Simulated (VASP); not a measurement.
**CuI (Marshite): cell size against the level of theory**

How close do the usual functionals, with and without dispersion, come to the cell of CuI (Marshite)? The levels: LDA, PBE, r2SCAN, PBE + D3(BJ), r2SCAN + rVV10, optB88-vdW, AM05 and PBE + TS. LASPH is on for some levels and off for others; the table marks which. The start is a cell from a database of measured crystal structures.

Program: VASP 6.6.1. Level of theory: LDA; plane waves and PAW (Cu, I), in the first sound run; inputs show where later runs differ. Results are calculated unless marked as measured.

Experimental background.

For CuI, zinc blende (gamma) (solution-grown single crystal, (111) facets), “Determination of acoustic phonon anharmonicities via second-order Raman scattering in CuI” (2023, arxiv:2305.18931) gives, by X-ray diffraction: lattice constant a (cubic lattice constant) 6.053 ± 0.003 Å [measurement temperature not stated, presumably room temperature].

The database entry behind the starting cell differs from later determinations by our own check (about 0.15 % long (mineral sample)), so it need not match the best structure at ambient conditions.

## Step 1: Set-up

Before any relaxation, the start is as follows. The structure is cubic, space group F-43m (No. 216). The conventional cell has a = 6.063 Å, b = 6.063 Å, c = 6.063 Å, α = 90.00°, β = 90.00°, γ = 90.00°. Nearest to Cu lie 4 I at 2.63 Å. Nearest to I lie 4 Cu at 2.63 Å. Farther neighbours and most contacts between anions are not listed.

## Step 2: Relaxation with LDA

Properties are meant for the cell that this level of theory prefers, so cell and atoms are relaxed first (ISIF = 3) until forces and stress are small; EDIFFG sets the threshold. LDA, the lowest rung, knows the local density alone.

The input, INCAR:

```
SYSTEM = CuI
PREC = Accurate
ENCUT = 520
EDIFF = 1E-06
NELM = 100
ISMEAR = -1
SIGMA = 0.05
LREAL = .FALSE.
ALGO = Normal
GGA = CA
NBANDS = 15
LORBIT = 11
LWAVE = .FALSE.
LCHARG = .FALSE.
KPAR = 2
IBRION = 2
NSW = 60
ISIF = 3
EDIFFG = -0.01
```

The input, POSCAR:

```
CuI
1.0
    0.0000000000      3.0315000000      3.0315000000
    3.0315000000      0.0000000000      3.0315000000
    3.0315000000      3.0315000000      0.0000000000
Cu I
1 1
Direct
    0.2500000000      0.2500000000      0.2500000000
    0.0000000000      0.0000000000      0.0000000000
```

The input, KPOINTS:

```
Automatic mesh
0
Gamma
8 8 8
0 0 0
```

PAW data sets: Cu and I (PBE family, release 64).

Command:

```console
mpirun -np 2 vasp_std
```

Numbers of over 12 decimals in the logs are rounded to 6 here.

Log:

```text
[banner, memory and clock lines left out]
running    2 mpi-ranks, on    1 nodes
 distrk:  each k-point on    1 cores,    2 groups
 distr:  one band on    1 cores,    1 groups

 POSCAR found type information on POSCAR CuI
 POSCAR found :  2 types and       2 ions
|                                                                             |
|               ----> ADVICE to this user running VASP <----                  |
|                                                                             |
|     You enforced a specific xc type in the INCAR file but a different       |
|     [... a line on the potential file left out ...]
|     I HOPE YOU KNOW WHAT YOU ARE DOING!                                     |
|                                                                             |

 LDA part: xc-table for (Slater(with rela. corr.)+CA(PZ))
 , standard interpolation
 POSCAR, INCAR and KPOINTS ok, starting setup
 FFT: planning ... GRIDC
 FFT: planning ... GRID_SOFT
 FFT: planning ... GRID
 WAVECAR not read
 entering main loop
       N       E                     dE             d eps       ncg     rms          rms(c)
DAV:   1     0.934730624414E+02    0.93473E+02   -0.74778E+03   870   0.127E+03
DAV:   2    -0.141876601106E+01   -0.94892E+02   -0.86263E+02   905   0.236E+02
DAV:   3    -0.712569382364E+01   -0.57069E+01   -0.56222E+01  1185   0.629E+01
DAV:   4    -0.728511655872E+01   -0.15942E+00   -0.15936E+00   968   0.999E+00
DAV:   5    -0.729391604293E+01   -0.87995E-02   -0.87992E-02  1363   0.267E+00    0.600E+00
DAV:   6    -0.719480232842E+01    0.99114E-01   -0.47095E+00   877   0.592E+01    0.381E+00
DAV:   7    -0.695218782862E+01    0.24261E+00   -0.10314E+00   968   0.362E+01    0.149E+00
DAV:   8    -0.695268003704E+01   -0.49221E-03   -0.74234E-02  1326   0.525E+00    0.634E-01
DAV:   9    -0.694836259420E+01    0.43174E-02   -0.14404E-02  1135   0.334E+00    0.289E-01
DAV:  10    -0.694839735139E+01   -0.34757E-04   -0.57998E-04  1115   0.171E-01    0.251E-01
DAV:  11    -0.694816307125E+01    0.23428E-03   -0.30976E-04  1160   0.588E-01    0.938E-02
DAV:  12    -0.694811487316E+01    0.48198E-04   -0.30762E-04  1243   0.479E-01    0.385E-02
DAV:  13    -0.694811871750E+01   -0.38443E-05   -0.41732E-05   961   0.409E-02    0.307E-02
DAV:  14    -0.694811893329E+01   -0.21579E-06   -0.15919E-06   792   0.232E-02
   1 F= -.69481189E+01 E0= -.69481187E+01  d E =-.694812E+01
 curvature:   0.00 expect dE= 0.000E+00 dE for cont linesearch  0.000E+00
 trial: gam= 0.00000 g(F)=  0.451E-45 g(S)=  0.136E+00 ort = 0.000E+00 (trialstep = 0.100E+01)
 search vector abs. value=  0.136E+00
 bond charge predicted
       N       E                     dE             d eps       ncg     rms          rms(c)
DAV:   1    -0.105372504210E+02   -0.35891E+01   -0.40972E+01   870   0.144E+02    0.180E+01
DAV:   2    -0.111053243251E+02   -0.56807E+00   -0.55977E+01   870   0.211E+02    0.104E+01
DAV:   3    -0.718225991851E+01    0.39231E+01   -0.11668E+01  1066   0.102E+02    0.287E+00
DAV:   4    -0.706892811066E+01    0.11333E+00   -0.22229E+00  1217   0.449E+01    0.230E+00
DAV:   5    -0.702886789084E+01    0.40060E-01   -0.65859E-01  1082   0.213E+01    0.132E+00
DAV:   6    -0.702549224613E+01    0.33756E-02   -0.18847E-02  1339   0.233E+00    0.108E+00
DAV:   7    -0.702211284746E+01    0.33794E-02   -0.43854E-02  1073   0.627E+00    0.341E-01
DAV:   8    -0.702029436984E+01    0.18185E-02   -0.61538E-03  1073   0.272E+00    0.946E-02
DAV:   9    -0.702032669186E+01   -0.32322E-04   -0.32785E-04  1010   0.126E-01    0.675E-02
DAV:  10    -0.702033412354E+01   -0.74317E-05   -0.97284E-06  1382   0.418E-02    0.656E-02
DAV:  11    -0.702030769800E+01    0.26426E-04   -0.10899E-04  1095   0.374E-01    0.288E-02
DAV:  12    -0.702030811993E+01   -0.42194E-06   -0.14645E-05  1238   0.814E-02    0.183E-02
DAV:  13    -0.702030794719E+01    0.17275E-06   -0.29260E-07   512   0.522E-03
   2 F= -.70203079E+01 E0= -.70203079E+01  d E =-.721890E-01
 trial-energy change:   -0.072189  1 .order   -0.062053   -0.135800    0.011694
 step:   0.9429(harm=  0.9207)  dis= 0.00000  next Energy=    -7.020640 (dE=-0.725E-01)
 bond charge predicted
       N       E                     dE             d eps       ncg     rms          rms(c)
DAV:   1    -0.703011485972E+01   -0.98067E-02   -0.14037E-01   877   0.911E+00    0.753E-01
DAV:   2    -0.702446777387E+01    0.56471E-02   -0.77870E-02   884   0.925E+00    0.319E-01
DAV:   3    -0.702098243713E+01    0.34853E-02   -0.15891E-02   877   0.432E+00    0.138E-01
DAV:   4    -0.702064819983E+01    0.33424E-03   -0.10077E-03  1224   0.379E-01    0.483E-02
DAV:   5    -0.702063412853E+01    0.14071E-04   -0.23321E-05  1287   0.884E-02    0.412E-02
DAV:   6    -0.702062155416E+01    0.12574E-04   -0.84357E-06  1396   0.699E-02    0.603E-03
DAV:   7    -0.702062146418E+01    0.89983E-07   -0.17838E-06   698   0.283E-02
   3 F= -.70206215E+01 E0= -.70206214E+01  d E =-.725025E-01
 curvature:  -0.42 expect dE=-0.132E-06 dE for cont linesearch -0.132E-06
 trial: gam= 0.00000 g(F)=  0.161E-46 g(S)=  0.310E-06 ort =-0.205E-03 (trialstep = 0.989E+00)
 search vector abs. value=  0.310E-06
 reached required accuracy - stopping structural energy minimisation
```

Wall time 13 s (2 MPI ranks of Intel Xeon Platinum 8488C (Sapphire Rapids), shared host); peak memory 0.34 GiB.

The logs omit lines about the potential files and the build; timing stands in the text.

OUTCAR, selected parts (step 2):

```text
ion  position               nearest neighbor table
   1  0.250  0.250  0.250-   2 2.63   2 2.63   2 2.63   2 2.63
   2  0.000  0.000  0.000-   1 2.63   1 2.63   1 2.63   1 2.63

  LATTYP: Found a face centered cubic cell.
 ALAT       =     6.0630000000

 Subroutine GETGRP returns: Found 24 space group operations
 (whereof 24 operations were pure point group operations)

The static configuration has the point symmetry T_d .

 Found     29 irreducible k-points:

   k-points           NKPTS =     29   k-points in BZ     NKDIM =     29   number of bands    NBANDS=     15

   dimension x,y,z NGX =    32 NGY =   32 NGZ =   32
   dimension x,y,z NGXF=    64 NGYF=   64 NGZF=   64

   ENCUT  =  520.0 eV  38.22 Ry    6.18 a.u.   7.97  7.97  7.97*2*pi/ulx,y,z

   NELECT =      18.0000    total number of electrons

 k-points in reciprocal lattice and weights: Automatic mesh
   0.00000000  0.00000000  0.00000000       0.002
   0.12500000  0.00000000  0.00000000       0.016
   0.25000000  0.00000000  0.00000000       0.016
   0.37500000  0.00000000  0.00000000       0.016
   0.50000000  0.00000000  0.00000000       0.008
   0.12500000  0.12500000  0.00000000       0.012
   0.25000000  0.12500000  0.00000000       0.047
   0.37500000  0.12500000  0.00000000       0.047
   0.50000000  0.12500000  0.00000000       0.047
[...]
-0.37500000  0.50000000  0.12500000       0.023
  -0.25000000  0.50000000  0.25000000       0.012

 average (electrostatic) potential at core
       1 -64.8900       2 -91.4184

 E-fermi :   5.8314

 k-point     1 :       0.0000    0.0000    0.0000
  band No.  band energies     occupation
    ...
      5       2.8154      2.00000
      6       2.8154      2.00000
      7       5.1674      2.00000
      8       5.1674      2.00000
      9       5.1674      2.00000
     10       6.4263      0.00001
     11       9.9058      0.00000
     12       9.9058      0.00000
     13       9.9058      0.00000
     14      13.2769      0.00000
    ...

 k-point     2 :       0.1250    0.0000    0.0000
  band No.  band energies     occupation
    ...
      5       2.8076      2.00000
      6       2.8076      2.00000
      7       4.3882      2.00000
      8       5.0183      2.00000
      9       5.0183      2.00000
     10       7.1666      0.00000
     11       9.8614      0.00000
     12      10.1556      0.00000
     13      10.1556      0.00000
     14      14.0688      0.00000
    ...

 k-point     3 :       0.2500    0.0000    0.0000
  band No.  band energies     occupation
    ...
      5       2.8030      2.00000
      6       2.8030      2.00000
      7       3.5434      2.00000
      8       4.6966      2.00000
      9       4.6966      2.00000
     10       7.4986      0.00000
     11      10.5249      0.00000
     12      10.5249      0.00000
     13      10.7723      0.00000
     14      13.9528      0.00000
    ...

  Total        0.0020707      0.0020707      0.0020707      0.0000000      0.0000000     -0.0000000
  in kB        0.0654741      0.0654741      0.0654741      0.0000000      0.0000000     -0.0000000
  external PRESSURE =       0.0654741 kB  Pullay stress =       0.0000000 kB

  energy-cutoff  :      520.00
  volume of cell :       50.67
      direct lattice vectors                 reciprocal lattice vectors
    -0.000000000  2.937046420  2.937046420    -0.170239053  0.170239053  0.170239053
     2.937046420 -0.000000000  2.937046420     0.170239053 -0.170239053  0.170239053
     2.937046420  2.937046420  0.000000000     0.170239053  0.170239053 -0.170239053

 POSITION                                       TOTAL-FORCE (eV/Angst)
 -----------------------------------------------------------------------------------
      1.46852      1.46852      1.46852         0.000000     -0.000000      0.000000
      0.00000      0.00000      0.00000        -0.000000      0.000000     -0.000000
 -----------------------------------------------------------------------------------
    total drift:                               -0.000000     -0.000000      0.000000

  FREE ENERGIE OF THE ION-ELECTRON SYSTEM (eV)
  ---------------------------------------------------
  free  energy   TOTEN  =        -7.0206214642 eV

  energy  without entropy=       -7.0206214269  energy(sigma->0) =       -7.02062145

 reached required accuracy - stopping structural energy minimisation

 total charge
# of ion       s       p       d       tot
------------------------------------------
    1        0.373   0.331   9.330  10.034
    2        1.493   2.758   0.068   4.319
--------------------------------------------------
tot          1.866   3.089   9.399  14.353

[... 3 further parts left out ...]
```

The gap is read on the k-mesh alone, so it is an upper bound where the band edges lie off the mesh. The PAW data sets were made with PBE, though LDA sets exist; this is a small mismatch. After so large a change of volume the plane waves of the start cell no longer fit, so the final stress carries a basis-set error. The run keeps the 24 symmetry operations of its start, so it cannot find a distortion of lower symmetry.

Relaxation path:

```csv
step,energy less that of the first step (eV),largest force (eV/Å),pressure (GPa),volume (Å³)
1,0.0000,0.0000,-3.94,55.72
2,-0.0722,0.0000,0.38,50.38
3,-0.0725,0.0000,0.01,50.67
```

```csv
"conventional cell, symmetrised",before,after,change
a (Å),6.063,5.874,-3.1 %
b (Å),6.063,5.874,-3.1 %
c (Å),6.063,5.874,-3.1 %
volume (Å³/atom),27.86,25.34,-9.1 %
```

The relaxed structure:

```
Cu I
1.0
     0.00000    2.93705    2.93705
     2.93705    0.00000    2.93705
     2.93705    2.93705    0.00000
Cu I
1 1
Cartesian
  1.4685 1.4685 1.4685
  0.0000 0.0000 0.0000
```

This step gave:

- electrons: 18
- bands: 15
- irreducible k-points: 29
- symmetry operations: 24
- free energy (TOTEN): -7.021 eV
- Fermi energy: 5.831 eV
- pressure: 0.006547 GPa
- metallic: no
- valence top at k: 0, 0, 0
- conduction bottom at k: 0, 0, 0
- least direct gap at k: 0, 0, 0
- SCF cycles over all ionic steps: 34
- gap on the k-mesh: 1.259 eV
- least direct gap on the k-mesh: 1.259 eV

It ends with forces that vanish by symmetry and a pressure of 0.01 GPa. The volume lies -9.1 % from that of the database's start, which holds the thermal and zero-point expansion of its experiment. LDA is known to overbind. The conventional cell has a = 5.874 Å.

(Continued in part 2 of 3.)

[Lines on the potential files, build, host, timing and source positions are cut from VASP's logs without a mark.]

[Logs are printed without paths, hosts, clocks, repeated set-up lines and the standing remarks that a program may print on its own settings, such as how far it seeks lower states.]

[Hosts, paths, dates, database ids (printed as entryN), source tags and the programs' standing remarks are cut or masked in the printed files.]

[A measured line is paired with the nearest computed mode of its activity, which favours agreement.]

[In band tables of VASP the shares of atoms and orbitals are scaled to a sum of 1 inside the atoms' spheres.]
